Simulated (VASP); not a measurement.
## Input and output of a VASP PBE single-point calculation on PNO (strained database structure)

INCAR

```
PREC = Accurate
LCHARG = .FALSE.
NELM = 120
NSW = 0
IBRION = -1
LREAL = .FALSE.
LWAVE = .FALSE.
GGA = PE
EDIFF = 1E-7
NBANDS = 25
SIGMA = 0.02
ISMEAR = -1
LASPH = .TRUE.
ENCUT = 520
ISIF = 2
```

KPOINTS

```
KPOINTS created by Atomic Simulation Environment
0
Gamma
8 8 8
0 0 0
```

KPOINTS_OPT

```
special points
9
Reciprocal
0.0000000000 0.0000000000 0.0000000000 1
0.5000000000 0.5000000000 -0.5000000000 1
0.3501372235 0.6498627765 -0.3501372235 1
-0.3501372235 0.3501372235 0.3501372235 1
0.3653834347 -0.3653834347 0.3653834347 1
0.6346165653 0.3653834347 -0.3653834347 1
0.0000000000 0.5000000000 0.0000000000 1
0.2500000000 0.2500000000 0.2500000000 1
0.5000000000 0.0000000000 0.0000000000 1
```

POSCAR

```
P  N  O
 1.0000000000000000
    -2.2270219972000000    2.3899612268000001    3.5122197442999998
     2.2270219972000000   -2.3899612268000001    3.5122197442999998
     2.2186707478000001    2.3821812644999998   -3.5122197442999998
 P   N   O
   2   2   2
Cartesian
  2.2207585601500002  1.1891456416749997  2.5361352963390216
 -0.0020878123500001  1.1930356228249999  4.4896806765511199
  0.6427588909472108  0.0004290594539321  5.2679868430735057
  1.5800874815527890 -0.0043190406039323  1.7557670987735050
  1.1095137058975792  1.7894332847288876  3.5118742755314245
  1.1049814172024204  2.9788192254211125 -0.0003454687685756
```

VASP ran with the recommended PBE PAW datasets (32 valence electrons in the cell).

Command

```
mpirun -np 1 vasp_std
```

From OUTCAR

```
k-points           NKPTS =    150   k-points in BZ     NKDIM =    150   number of bands    NBANDS=     25

   NELECT =      32.0000    total number of electrons

   dimension x,y,z NGX =    36 NGY =   36 NGZ =   36
   dimension x,y,z NGXF=    72 NGYF=   72 NGZF=   72

  energy-cutoff  :      520.00
  volume of cell :       74.51
      direct lattice vectors                 reciprocal lattice vectors
    -2.227021997  2.389961227  3.512219744     0.000366713  0.209550126  0.142360113
     2.227021997 -2.389961227  3.512219744     0.224937511  0.000393641  0.142360113
     2.218670748  2.382181264 -3.512219744     0.225304224  0.209943767  0.000000000

 k-points in reciprocal lattice and weights: KPOINTS created by Atomic Simulation Env
   0.00000000  0.00000000  0.00000000       0.002
   0.12500000  0.00000000 -0.00000000       0.008
   0.25000000  0.00000000 -0.00000000       0.008
   0.37500000  0.00000000 -0.00000000       0.008
   0.50000000  0.00000000 -0.00000000       0.004
  -0.00000000  0.12500000  0.00000000       0.008
   0.12500000  0.12500000 -0.00000000       0.008
   0.25000000  0.12500000 -0.00000000       0.008
   ...

 E-fermi :   3.1785

 k-point     1 :       0.0000    0.0000    0.0000
  band No.  band energies     occupation
      1     -19.7677      2.00000
      2     -17.4410      2.00000
      3     -13.6315      2.00000
      4     -12.1436      2.00000
      5     -11.1640      2.00000
      6      -6.5196      2.00000
      7      -5.2945      2.00000
      8      -5.2399      2.00000
      9      -2.3012      2.00000
     10      -1.5636      2.00000
     11      -0.4557      2.00000
     12      -0.3152      2.00000
     13       0.6784      2.00000
     14       0.9650      2.00000
     15       1.6423      2.00000
     16       2.3553      2.00000
     17       8.0441      0.00000
     18       8.2124      0.00000
     19       9.8346      0.00000
     20      11.2368      0.00000
     21      11.2569      0.00000
     22      12.2375      0.00000
     23      14.2542      0.00000
     24      14.4068      0.00000
     25      14.7241      0.00000

 k-point     2 :       0.1250    0.0000   -0.0000
  band No.  band energies     occupation
      1     -19.7417      2.00000
      2     -17.4463      2.00000
      3     -13.7126      2.00000
      4     -12.4878      2.00000
      5     -10.6872      2.00000
      6      -6.4890      2.00000
      7      -5.3158      2.00000
      8      -5.2039      2.00000
      9      -2.2730      2.00000
     10      -1.5867      2.00000
     11      -0.5559      2.00000
     12      -0.3802      2.00000
     13       0.7259      2.00000
     14       0.8886      2.00000
     15       1.5971      2.00000
     16       2.3545      2.00000
     17       8.1974      0.00000
     18       8.4488      0.00000
     19       9.5484      0.00000
     20      11.1523      0.00000
     21      11.3789      0.00000
     22      12.1564      0.00000
     23      14.2538      0.00000
     24      14.5762      0.00000
     25      14.7358      0.00000

 k-point     3 :       0.2500    0.0000   -0.0000
  band No.  band energies     occupation
      1     -19.6765      2.00000
      2     -17.4593      2.00000
      3     -13.9481      2.00000
      4     -12.8599      2.00000
      5      -9.9415      2.00000
      6      -6.4111      2.00000
      7      -5.3837      2.00000
      8      -5.0958      2.00000
      9      -2.1978      2.00000
     10      -1.7010      2.00000
     11      -0.9619      2.00000
     12      -0.3086      2.00000
     13       0.7498      2.00000
     14       0.7810      2.00000
     15       1.5182      2.00000
     16       2.3195      2.00000
     17       8.4697      0.00000
     18       8.9150      0.00000
     19       9.3886      0.00000
     20      10.8426      0.00000
     21      11.4669      0.00000
     22      12.1802      0.00000
     23      14.1003      0.00000
     24      14.2447      0.00000
     25      14.6104      0.00000

 k-point     4 :       0.3750    0.0000   -0.0000
  band No.  band energies     occupation
      1     -19.6076      2.00000
      2     -17.4734      2.00000
      3     -14.2121      2.00000
      4     -13.0348      2.00000
      5      -9.3409      2.00000
      6      -6.3284      2.00000
      7      -5.4354      2.00000
      8      -4.9940      2.00000
      9      -2.1210      2.00000
     10      -1.9766      2.00000
     11      -1.2286      2.00000
     12      -0.1571      2.00000
     13       0.5539      2.00000
     14       0.7413      2.00000
     15       1.5839      2.00000
     16       2.2039      2.00000
     17       8.4732      0.00000
     18       9.2479      0.00000
     19       9.9833      0.00000
     20      10.5305      0.00000
     21      11.3644      0.00000
     22      12.3875      0.00000
     23      13.6011      0.00000
     24      13.7270      0.00000
     25      14.6151      0.00000

 k-point     5 :       0.5000    0.0000   -0.0000
  band No.  band energies     occupation
      1     -19.5779      2.00000
      2     -17.4797      2.00000
      3     -14.3229      2.00000
      4     -13.0827      2.00000
      5      -9.1065      2.00000
      6      -6.2932      2.00000
      7      -5.4489      2.00000
      8      -4.9548      2.00000
      9      -2.2060      2.00000
     10      -2.0260      2.00000
     11      -1.2920      2.00000
     12      -0.0188      2.00000
     13       0.3640      2.00000
     14       0.7313      2.00000
     15       1.6822      2.00000
     16       2.1016      2.00000
     17       8.4627      0.00000
     18       9.4158      0.00000
     19      10.1053      0.00000
     20      10.8322      0.00000
     21      11.1163      0.00000
     22      12.3705      0.00000
     23      13.4407      0.00000
     24      13.6200      0.00000
     25      14.7658      0.00000

 k-point     6 :      -0.0000    0.1250    0.0000
  band No.  band energies     occupation
      1     -19.6962      2.00000
      2     -17.5488      2.00000
      3     -13.7605      2.00000
      4     -12.1593      2.00000
      5     -10.9077      2.00000
      6      -6.5455      2.00000
      7      -5.3782      2.00000
      8      -5.0815      2.00000
      9      -2.3363      2.00000
     10      -1.5639      2.00000
     11      -0.5479      2.00000
     12      -0.3510      2.00000
     13       0.7471      2.00000
     14       0.8659      2.00000
     15       1.5433      2.00000
     16       2.3507      2.00000
     17       8.2257      0.00000
     18       8.5043      0.00000
     19       9.8676      0.00000
     20      10.9589      0.00000
     21      11.2657      0.00000
     22      12.4203      0.00000
     23      13.9259      0.00000
     24      14.4685      0.00000
     25      14.8630      0.00000

 k-point     7 :       0.1250    0.1250   -0.0000
  band No.  band energies     occupation
      1     -19.6510      2.00000
      2     -17.5619      2.00000
      3     -13.9645      2.00000
      4     -12.4179      2.00000
      5     -10.3494      2.00000
      6      -6.5130      2.00000
      7      -5.3706      2.00000
      8      -5.0621      2.00000
      9      -2.2740      2.00000
     10      -1.6501      2.00000
     11      -0.7078      2.00000
     12      -0.4082      2.00000
     13       0.7112      2.00000
     14       0.8281      2.00000
     15       1.4505      2.00000
     16       2.3799      2.00000
     17       8.4560      0.00000
     18       8.7751      0.00000
     19       9.6809      0.00000
     20      11.0163      0.00000
     21      11.2565      0.00000
     22      12.1985      0.00000
     23      14.0409      0.00000
     24      14.4485      0.00000
     25      14.7421      0.00000

 k-point     8 :       0.2500    0.1250   -0.0000
  band No.  band energies     occupation
      1     -19.5796      2.00000
      2     -17.5824      2.00000
      3     -14.1846      2.00000
      4     -12.7471      2.00000
      5      -9.6259      2.00000
      6      -6.4926      2.00000
      7      -5.3759      2.00000
      8      -4.9776      2.00000
      9      -2.1953      2.00000
     10      -1.8396      2.00000
     11      -1.0717      2.00000
     12      -0.3140      2.00000
     13       0.6632      2.00000
     14       0.7789      2.00000
     15       1.3890      2.00000
     16       2.3642      2.00000
     17       8.6495      0.00000
     18       9.1455      0.00000
     19       9.7015      0.00000
     20      10.8308      0.00000
     21      11.2979      0.00000
     22      12.1772      0.00000
     23      13.7867      0.00000
     24      14.2991      0.00000
     25      14.5792      0.00000

 ...

  Total        2.3851157      2.3034546      2.3071516      0.0792042     -0.0000000     -0.0000000
  in kB       51.2845840     49.5287138     49.6082048      1.7030420     -0.0000000     -0.0000000
  external PRESSURE =      50.1405009 kB  Pullay stress =       0.0000000 kB

 POSITION                                       TOTAL-FORCE (eV/Angst)
 -----------------------------------------------------------------------------------
      2.22076      1.18915      2.53614         0.000000     -0.000000     -0.172080
     -0.00209      1.19304      4.48968         0.000000     -0.000000      0.174123
      0.64276      0.00043      5.26799         0.231733      0.000999     -0.000465
      1.58009     -0.00432      1.75577        -0.231733     -0.000999     -0.000465
      1.10951      1.78943      3.51187         0.000379      0.281407     -0.000557
      1.10498      2.97882     -0.00035        -0.000379     -0.281407     -0.000557
 -----------------------------------------------------------------------------------
    total drift:                               -0.000000      0.000000     -0.000021

  FREE ENERGIE OF THE ION-ELECTRON SYSTEM (eV)
  ---------------------------------------------------
  free  energy   TOTEN  =       -44.1441725670 eV

  energy  without entropy=      -44.1441725670  energy(sigma->0) =      -44.14417257
```

| Item | Value |
| --- | --- |
| gap between bands v and c | 5.24 eV |
| least direct gap | 5.69 eV |
| pressure | 5.0 GPa |
| largest force | 0.28 eV/Å |

Band v is the last that the valence electrons fill when counted band by band, and c is the next.

The run took about 3.6 min on one core of a shared host (Intel Xeon Platinum 8488C) and held 0.49 GiB at most.
